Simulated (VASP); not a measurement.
Wanted: the native input for a VASP 6.6.1 run.

```yaml
Task: single point
Functional: PBE
Potentials_or_basis: VASP PAW PBE potentials, release 64 (Hg, F)
Cutoff: 520 eV
k_mesh: 6 × 6 × 6
Occupations: gaussian, width 0.1 eV
Spin: no spin polarisation
Dipole_correction: no
Further_INCAR_settings: ALGO = Normal; EDIFF = 1e-06; NBANDS = 20
```

The structure of HgF2 lies in POSCAR:

```
HgF2
1.0
    0.0000000000      2.7781808400      2.7781808400
    2.7781808400      0.0000000000      2.7781808400
    2.7781808400      2.7781808400      0.0000000000
Hg F
1 2
Direct
    0.0000000000      0.0000000000      0.0000000000
    0.7500000000      0.7500000000      0.7500000000
    0.2500000000      0.2500000000      0.2500000000
```

The cell comes from a database or a generator and needn't be the stable form of this composition.

The input as run:

INCAR

```
SYSTEM = HgF2
PREC = Accurate
ENCUT = 520
EDIFF = 1E-6
ISMEAR = 0
SIGMA = 0.1
LREAL = .FALSE.
LASPH = .TRUE.
NELM = 100
ALGO = Normal
ISIF = 2
LWAVE = .FALSE.
LCHARG = .FALSE.
GGA = PE
NBANDS = 20
```

KPOINTS

```
regular mesh
0
G
  6 6 6
  0 0 0
```

Potentials or basis: VASP PAW PBE potentials, release 64 (Hg, F).

Launch:

```bash
$ cat potpaw_PBE.64/Hg/POTCAR potpaw_PBE.64/F/POTCAR > POTCAR
$ mpirun -np 1 vasp_std > vasp.out
```

It gave:

```json
{
 "Pressure": "5.0 GPa",
 "Band gap on the k mesh": "0.90 eV, direct"
}
```

Caveat: spin-orbit coupling is left out, which moves the levels of the heavy elements.

Run time: 15 s on 1 thread of Intel(R) Xeon(R) Platinum 8259CL CPU @ 2.50GHz (Skylake/Cascade Lake), on a shared host, peak memory 0.17 GiB.
